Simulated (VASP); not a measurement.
# K3NaSe2O8 (P-3m1) in VASP: electric field gradients with r2SCAN

Aim: the electric field gradients of K3NaSe2O8 with r2SCAN.

Program: VASP 6.6.1. These are calculated values, not measurements. Logs are shortened: lines on timing, memory, paths and dates and some standing lists are left out, and cuts for length are marked.

## 1. The cell of the first run

The structure is trigonal, space group P-3m1 (No. 164). The conventional cell has a = 5.906 Å, b = 5.906 Å, c = 7.552 Å, α = 90.00°, β = 90.00°, γ = 120.00°. K (site symmetry 3m) has 10 O at 2.56 to 3.15 Å and 4 Se at 3.34 to 3.52 Å and 3 Na at 3.63 Å within 3.7 Å. Within 3.9 Å of K (site symmetry -3m) lie 12 O at 2.94 to 3.41 Å and 2 Na at 3.78 Å and 6 Se at 3.80 Å. Na (site symmetry -3m) has 6 O at 2.38 Å within 3.1 Å. Se (site symmetry 3m) has 4 O at 1.64 to 1.67 Å within 2.2 Å. Within 2.2 Å of O (site symmetry 3m) lie 1 Se at 1.64 Å. Within 2.2 Å of O (site symmetry m) lie 1 Se at 1.67 Å.

## 2. Electric field gradients, r2SCAN

POSCAR

```
K3NaSe2O8
1.0
    5.9060017170      0.0000000000      0.0000000000
   -2.9530008585      5.1147475217      0.0000000000
    0.0000000000      0.0000000000      7.5520000000
K Na Se O
3 1 2 8
Direct
    0.3333333333      0.6666666667      0.8351393810
    0.6666666667      0.3333333333      0.1648606190
    0.0000000000      0.0000000000      0.5000000000
    0.0000000000      0.0000000000      0.0000000000
    0.3333333333      0.6666666667      0.2780229286
    0.6666666667      0.3333333333      0.7219770714
    0.3333333333      0.6666666667      0.4957885189
    0.6666666667      0.3333333333      0.5042114811
    0.1807440784      0.3614881568      0.1981500321
    0.6385118432      0.8192559216      0.1981500321
    0.1807440784      0.8192559216      0.1981500321
    0.3614881568      0.1807440784      0.8018499679
    0.8192559216      0.6385118432      0.8018499679
    0.8192559216      0.1807440784      0.8018499679
```

INCAR.step1

```
SYSTEM = K3NaSe2O8
PREC = Accurate
ENCUT = 520
ISMEAR = -1
SIGMA = 0.02
LREAL = .FALSE.
LASPH = .TRUE.
NELM = 100
NBANDS = 60
GGA = PE
ALGO = Normal
EDIFF = 1E-4
LWAVE = .TRUE.
LCHARG = .FALSE.
```

INCAR.step2

```
SYSTEM = K3NaSe2O8
PREC = Accurate
ENCUT = 520
EDIFF = 1E-8
ISMEAR = -1
SIGMA = 0.02
LREAL = .FALSE.
LASPH = .TRUE.
NELM = 100
ALGO = Normal
ISIF = 2
LWAVE = .FALSE.
LCHARG = .FALSE.
METAGGA = R2SCAN
LMIXTAU = .TRUE.
LEFG = .TRUE.
NBANDS = 60
ISTART = 1
```

KPOINTS

```
Automatic mesh
0
G
  5 5 3
  0 0 0
```

Potentials or basis: VASP PAW PBE potentials, release 64 (K_sv, Na_pv, Se, O).

On the command line:

```
> cat potpaw_PBE.64/K_sv/POTCAR potpaw_PBE.64/Na_pv/POTCAR potpaw_PBE.64/Se/POTCAR potpaw_PBE.64/O/POTCAR > POTCAR
> cp INCAR.step1 INCAR
> mpirun -np 1 vasp_std > vasp.out
> cp INCAR.step2 INCAR
> mpirun -np 1 vasp_std > vasp.out
```

OUTCAR:

```text
SYSTEM = K3NaSe2O8
   PREC = Accurate
   ENCUT = 520
   EDIFF = 1E-8
   ISMEAR = -1
   LREAL = .FALSE.
   LASPH = .TRUE.
   NELM = 100
   ISIF = 2
   METAGGA = R2SCAN
   ISTART = 1

 ion  position               nearest neighbor table
   1  0.333  0.667  0.835-   7 2.56
   2  0.667  0.333  0.165-   8 2.56
   3  0.000  0.000  0.500-
   4  0.000  0.000  0.000-   9 2.38  13 2.38  11 2.38  14 2.38  10 2.38  12 2.38
   5  0.333  0.667  0.278-   7 1.64  11 1.67   9 1.67  10 1.67
   6  0.667  0.333  0.722-   8 1.64  14 1.67  13 1.67  12 1.67
   7  0.333  0.667  0.496-   5 1.64   1 2.56
   8  0.667  0.333  0.504-   6 1.64   2 2.56
   9  0.181  0.361  0.198-   5 1.67   4 2.38
  10  0.639  0.819  0.198-   5 1.67   4 2.38
  11  0.181  0.819  0.198-   5 1.67   4 2.38
  12  0.361  0.181  0.802-   6 1.67   4 2.38
  13  0.819  0.639  0.802-   6 1.67   4 2.38
  14  0.819  0.181  0.802-   6 1.67   4 2.38

  LATTYP: Found a hexagonal cell.
 ALAT       =     5.9060017170
 C/A-ratio  =     1.2786992558

  Lattice vectors:

 A1 = (   5.9060017170,   0.0000000000,   0.0000000000)
 A2 = (  -2.9530008585,   5.1147475217,   0.0000000000)
 A3 = (   0.0000000000,   0.0000000000,   7.5520000000)

Analysis of symmetry for initial positions (statically):
=====================================================================
 Subroutine PRICEL returns:
 Original cell was already a primitive cell.

 Routine SETGRP: Setting up the symmetry group for a
 hexagonal supercell.

 Subroutine GETGRP returns: Found 12 space group operations
 (whereof 12 operations were pure point group operations)
 out of a pool of 24 trial point group operations.

The static configuration has the point symmetry D_3d.

Analysis of symmetry for dynamics (positions and initial velocities):
=====================================================================
 Subroutine PRICEL returns:
 Original cell was already a primitive cell.

 Routine SETGRP: Setting up the symmetry group for a
 hexagonal supercell.

 Subroutine GETGRP returns: Found 12 space group operations
 (whereof 12 operations were pure point group operations)
 out of a pool of 24 trial point group operations.

The dynamic configuration has the point symmetry D_3d.

 Subroutine INISYM returns: Found 12 space group operations
 (whereof 12 operations are pure point group operations),
 and found     1 'primitive' translations

----------------------------------------------------------------------------------------

                                     Primitive cell

  volume of cell :     228.1286

  direct lattice vectors                    reciprocal lattice vectors
     5.906001717  0.000000000  0.000000000     0.169319287  0.097756536  0.000000000
    -2.953000858  5.114747522  0.000000000     0.000000000  0.195513072  0.000000000
     0.000000000  0.000000000  7.552000000     0.000000000  0.000000000  0.132415254

  length of vectors
     5.906001717  5.906001717  7.552000000     0.195513072  0.195513072  0.132415254

  position of ions in fractional coordinates (direct lattice)
     0.333333333  0.666666667  0.835139381
     0.666666667  0.333333333  0.164860619
     0.000000000  0.000000000  0.500000000
     0.000000000  0.000000000  0.000000000
     0.333333333  0.666666667  0.278022929
     0.666666667  0.333333333  0.721977071
     0.333333333  0.666666667  0.495788519
     0.666666667  0.333333333  0.504211481
     0.180744078  0.361488157  0.198150032
     0.638511843  0.819255922  0.198150032
     0.180744078  0.819255922  0.198150032
     0.361488157  0.180744078  0.801849968
     0.819255922  0.638511843  0.801849968
     0.819255922  0.180744078  0.801849968

  ion indices of the primitive-cell ions
[... 101 lines left out ...]
   AEXX    =    0.0000 exact exchange contribution
   IVDW    =     0    specifies the selected vdW correction
   LEPSILON=     F    determine dielectric tensor
   LRPA    =     F    only Hartree local field effects (RPA)
 non-spin polarized calculation
  energy-cutoff  :      520.00
  volume of cell :      228.13
 maximum number of plane-waves:      6157
 NGX is ok and might be reduce to    48
   NGX = 21   NGY = 21   NGZ = 29

 number of electron      93.9999987 magnetization

 Free energy of the ion-electron system (eV)
  ---------------------------------------------------
  ext. energy  EPLUGINS =         0.00000000
  ---------------------------------------------------
  free energy    TOTEN  =      -119.54973415 eV

  energy without entropy =     -119.54973415  energy(sigma->0) =     -119.54973415

 E-fermi :  -0.4820     XC(G=0):  -9.3727

 val. band max:       -1.0155281919   @ k =   0.0000   0.0000   0.0000
 cond. band min:       3.3676600539   @ k =   0.0000   0.0000   0.0000
 fundamental gap:      4.3831882458
 Fermi energy:        -0.4819738460

 k-point     1 :       0.0000    0.0000    0.0000
  band No.  band energies     occupation
      1     -29.3077      2.00000
      2     -29.2954      2.00000
      3     -29.1365      2.00000
      4     -22.5109      2.00000
      5     -22.4581      2.00000
      6     -22.3164      2.00000
[... 733 lines left out ...]
     58       8.6890      0.00000
     59       8.7523      0.00000
 [bands above 59 left out]

------------------------ aborting loop because EDIFF is reached ----------------------------------------

  FORCE on cell =-STRESS in cart. coord.  units (eV):
  Direction    XX          YY          ZZ          XY          YZ          ZX
  --------------------------------------------------------------------------------------
  -------------------------------------------------------------------------------------
  Total       -3.0886037     -3.0886037     -2.9146565      0.0000000      0.0000000      0.0000000
  in kB      -21.6916713    -21.6916713    -20.4700170      0.0000000      0.0000000      0.0000000
  external PRESSURE =     -21.2844532 kB  Pullay stress =       0.0000000 kB

 VOLUME and BASIS-vectors are now :
 -----------------------------------------------------------------------------
  energy-cutoff  :      520.00
  volume of cell :      228.13
      direct lattice vectors                 reciprocal lattice vectors
     5.906001717  0.000000000  0.000000000     0.169319287  0.097756536  0.000000000
    -2.953000858  5.114747522  0.000000000     0.000000000  0.195513072  0.000000000
     0.000000000  0.000000000  7.552000000     0.000000000  0.000000000  0.132415254

 POSITION                                       TOTAL-FORCE (eV/Angst)
 -----------------------------------------------------------------------------------
     -0.00000      3.40983      6.30697         0.000000      0.000000      0.027566
      2.95300      1.70492      1.24503         0.000000     -0.000000     -0.027566
      0.00000      0.00000      3.77600         0.000000      0.000000     -0.000000
      0.00000      0.00000      0.00000         0.000000      0.000000     -0.000000
     -0.00000      3.40983      2.09963        -0.000000      0.000000     -0.089940
      2.95300      1.70492      5.45237         0.000000     -0.000000      0.089940
     -0.00000      3.40983      3.74419         0.000000     -0.000000     -0.364321
      2.95300      1.70492      3.80781        -0.000000      0.000000      0.364321
     -0.00000      1.84892      1.49643         0.000000      0.371567      0.119480
      1.35179      4.19029      1.49643        -0.321786     -0.185783      0.119480
     -1.35179      4.19029      1.49643         0.321786     -0.185783      0.119480
      1.60121      0.92446      6.05557         0.321786      0.185783     -0.119480
      2.95300      3.26583      6.05557        -0.000000     -0.371567     -0.119480
      4.30479      0.92446      6.05557        -0.321786      0.185783     -0.119480
 -----------------------------------------------------------------------------------
    total drift:                               -0.000000      0.000000     -0.000000

  FREE ENERGIE OF THE ION-ELECTRON SYSTEM (eV)
  ---------------------------------------------------
  free  energy   TOTEN  =      -119.5497341484 eV

  energy  without entropy=     -119.5497341484  energy(sigma->0) =     -119.54973415

 Electric field gradients (V/A^2)
---------------------------------------------------------------------
 ion       V_xx      V_yy      V_zz      V_xy      V_xz      V_yz
---------------------------------------------------------------------
   1       0.144     0.145    -0.288     0.001    -0.000     0.000
   2       0.144     0.145    -0.288     0.001    -0.000     0.000
   3       8.186     8.186   -16.373     0.000     0.000    -0.000
   4       0.869     0.868    -1.737    -0.000     0.000    -0.000
   5      15.643    15.643   -31.286    -0.000    -0.000     0.000
   6      15.643    15.643   -31.286    -0.000    -0.000     0.000
   7     -90.745   -90.741   181.486     0.003    -0.000     0.000
   8     -90.745   -90.741   181.486     0.003    -0.000     0.000
   9     -86.735   136.543   -49.808     0.000     0.000    91.595
  10      80.723   -30.915   -49.808    96.682   -79.323   -45.797
  11      80.723   -30.914   -49.808   -96.681    79.323   -45.797
  12      80.723   -30.915   -49.808    96.682   -79.323   -45.797
  13     -86.735   136.543   -49.808     0.000     0.000    91.595
  14      80.723   -30.914   -49.808   -96.681    79.323   -45.797
---------------------------------------------------------------------

 Electric field gradients after diagonalization (V/A^2)
 (convention: |V_zz| > |V_xx| > |V_yy|)
----------------------------------------------------------------------
 ion       V_xx      V_yy      V_zz     asymmetry (V_yy - V_xx)/ V_zz
----------------------------------------------------------------------
   1       0.145     0.143    -0.288       0.006
   2       0.145     0.143    -0.288       0.006
   3       8.186     8.186   -16.373       0.000
   4       0.869     0.868    -1.737       0.000
   5      15.643    15.642   -31.286       0.000
   6      15.643    15.642   -31.286       0.000
   7     -90.747   -90.740   181.486       0.000
   8     -90.747   -90.740   181.486       0.000
   9     -87.289   -86.735   174.024       0.003
  10     -87.289   -86.735   174.024       0.003
  11     -87.290   -86.733   174.023       0.003
  12     -87.289   -86.735   174.024       0.003
  13     -87.289   -86.735   174.024       0.003
  14     -87.290   -86.733   174.023       0.003
----------------------------------------------------------------------

           NMR quadrupolar parameters

 Cq : quadrupolar parameter    Cq=e*Q*V_zz/h
 eta: asymmetry parameters     (V_yy - V_xx)/ V_zz
 Q  : nuclear electric quadrupole moment in mb (millibarn)
----------------------------------------------------------------------
 ion       Cq(MHz)       eta       Q (mb)
----------------------------------------------------------------------
   1      -0.001       0.006       1.000
   2      -0.001       0.006       1.000
   3      -0.040       0.000       1.000
   4      -0.004       0.000       1.000
   5      -0.076       0.000       1.000
   6      -0.076       0.000       1.000
   7       0.439       0.000       1.000
   8       0.439       0.000       1.000
   9       0.421       0.003       1.000
  10       0.421       0.003       1.000
  11       0.421       0.003       1.000
  12       0.421       0.003       1.000
  13       0.421       0.003       1.000
  14       0.421       0.003       1.000
----------------------------------------------------------------------
```

Wall time 20 min (1 thread of Intel Xeon Platinum 8375C at 2.90GHz (Ice Lake), shared host); peak memory 0.45 GiB.

Results:

* Free energy: -119.5497 eV
* Pressure: -2.1 GPa
* Largest force: 0.390 eV/Å
* Band gap on the k mesh: 4.38 eV
* Largest electric field gradient by atom: K -0.3, -16.4 (each value once); Na -1.7; Se -31.3; O +181.5, +174.0 (each value once) V/Å²

Forces on the atoms (eV/Å):
```
K    0.000  0.000  0.028
K    0.000  0.000 -0.028
K    0.000  0.000  0.000
Na   0.000  0.000  0.000
Se   0.000  0.000 -0.090
Se   0.000  0.000  0.090
O    0.000  0.000 -0.364
O    0.000  0.000  0.364
O    0.000  0.372  0.119
O   -0.322 -0.186  0.119
O    0.322 -0.186  0.119
O    0.322  0.186 -0.119
O    0.000 -0.372 -0.119
O   -0.322  0.186 -0.119
```

Stress tensor (GPa, compression positive):
```
-2.17  0.00  0.00
 0.00 -2.17  0.00
 0.00  0.00 -2.05
```

Levels at points of the mesh, in eV from the valence-band top:
```csv
k point,band 43,band 44,band 45,band 46,band 47,band 48,band 49,band 50,band 51,band 52
"(0.00, 0.00, 0.00)",-0.12,-0.10,-0.10,-0.10,0.00,4.38,5.51,7.67,7.70,7.70
```

Electric field gradients, principal values (V/Å²):
```
atom    least   middle  greatest (by size)
 1 K    0.143    0.145              -0.288
 2 K    0.143    0.145              -0.288
 3 K    8.186    8.186             -16.373
4 Na    0.868    0.869              -1.737
5 Se   15.642   15.643             -31.286
6 Se   15.642   15.643             -31.286
 7 O  -90.740  -90.747             181.486
 8 O  -90.740  -90.747             181.486
 9 O  -86.735  -87.289             174.024
10 O  -86.735  -87.289             174.024
11 O  -86.733  -87.290             174.023
12 O  -86.735  -87.289             174.024
13 O  -86.735  -87.289             174.024
14 O  -86.733  -87.290             174.023
```

Caveat: without QUAD_EFG the Cq values of the log hold for a quadrupole moment of 1 mb, not for the nuclei; the PAW data sets were made with another functional, which shifts forces and pressure a little; an odd mesh through Γ misses points on the zone boundary, where band edges can lie.
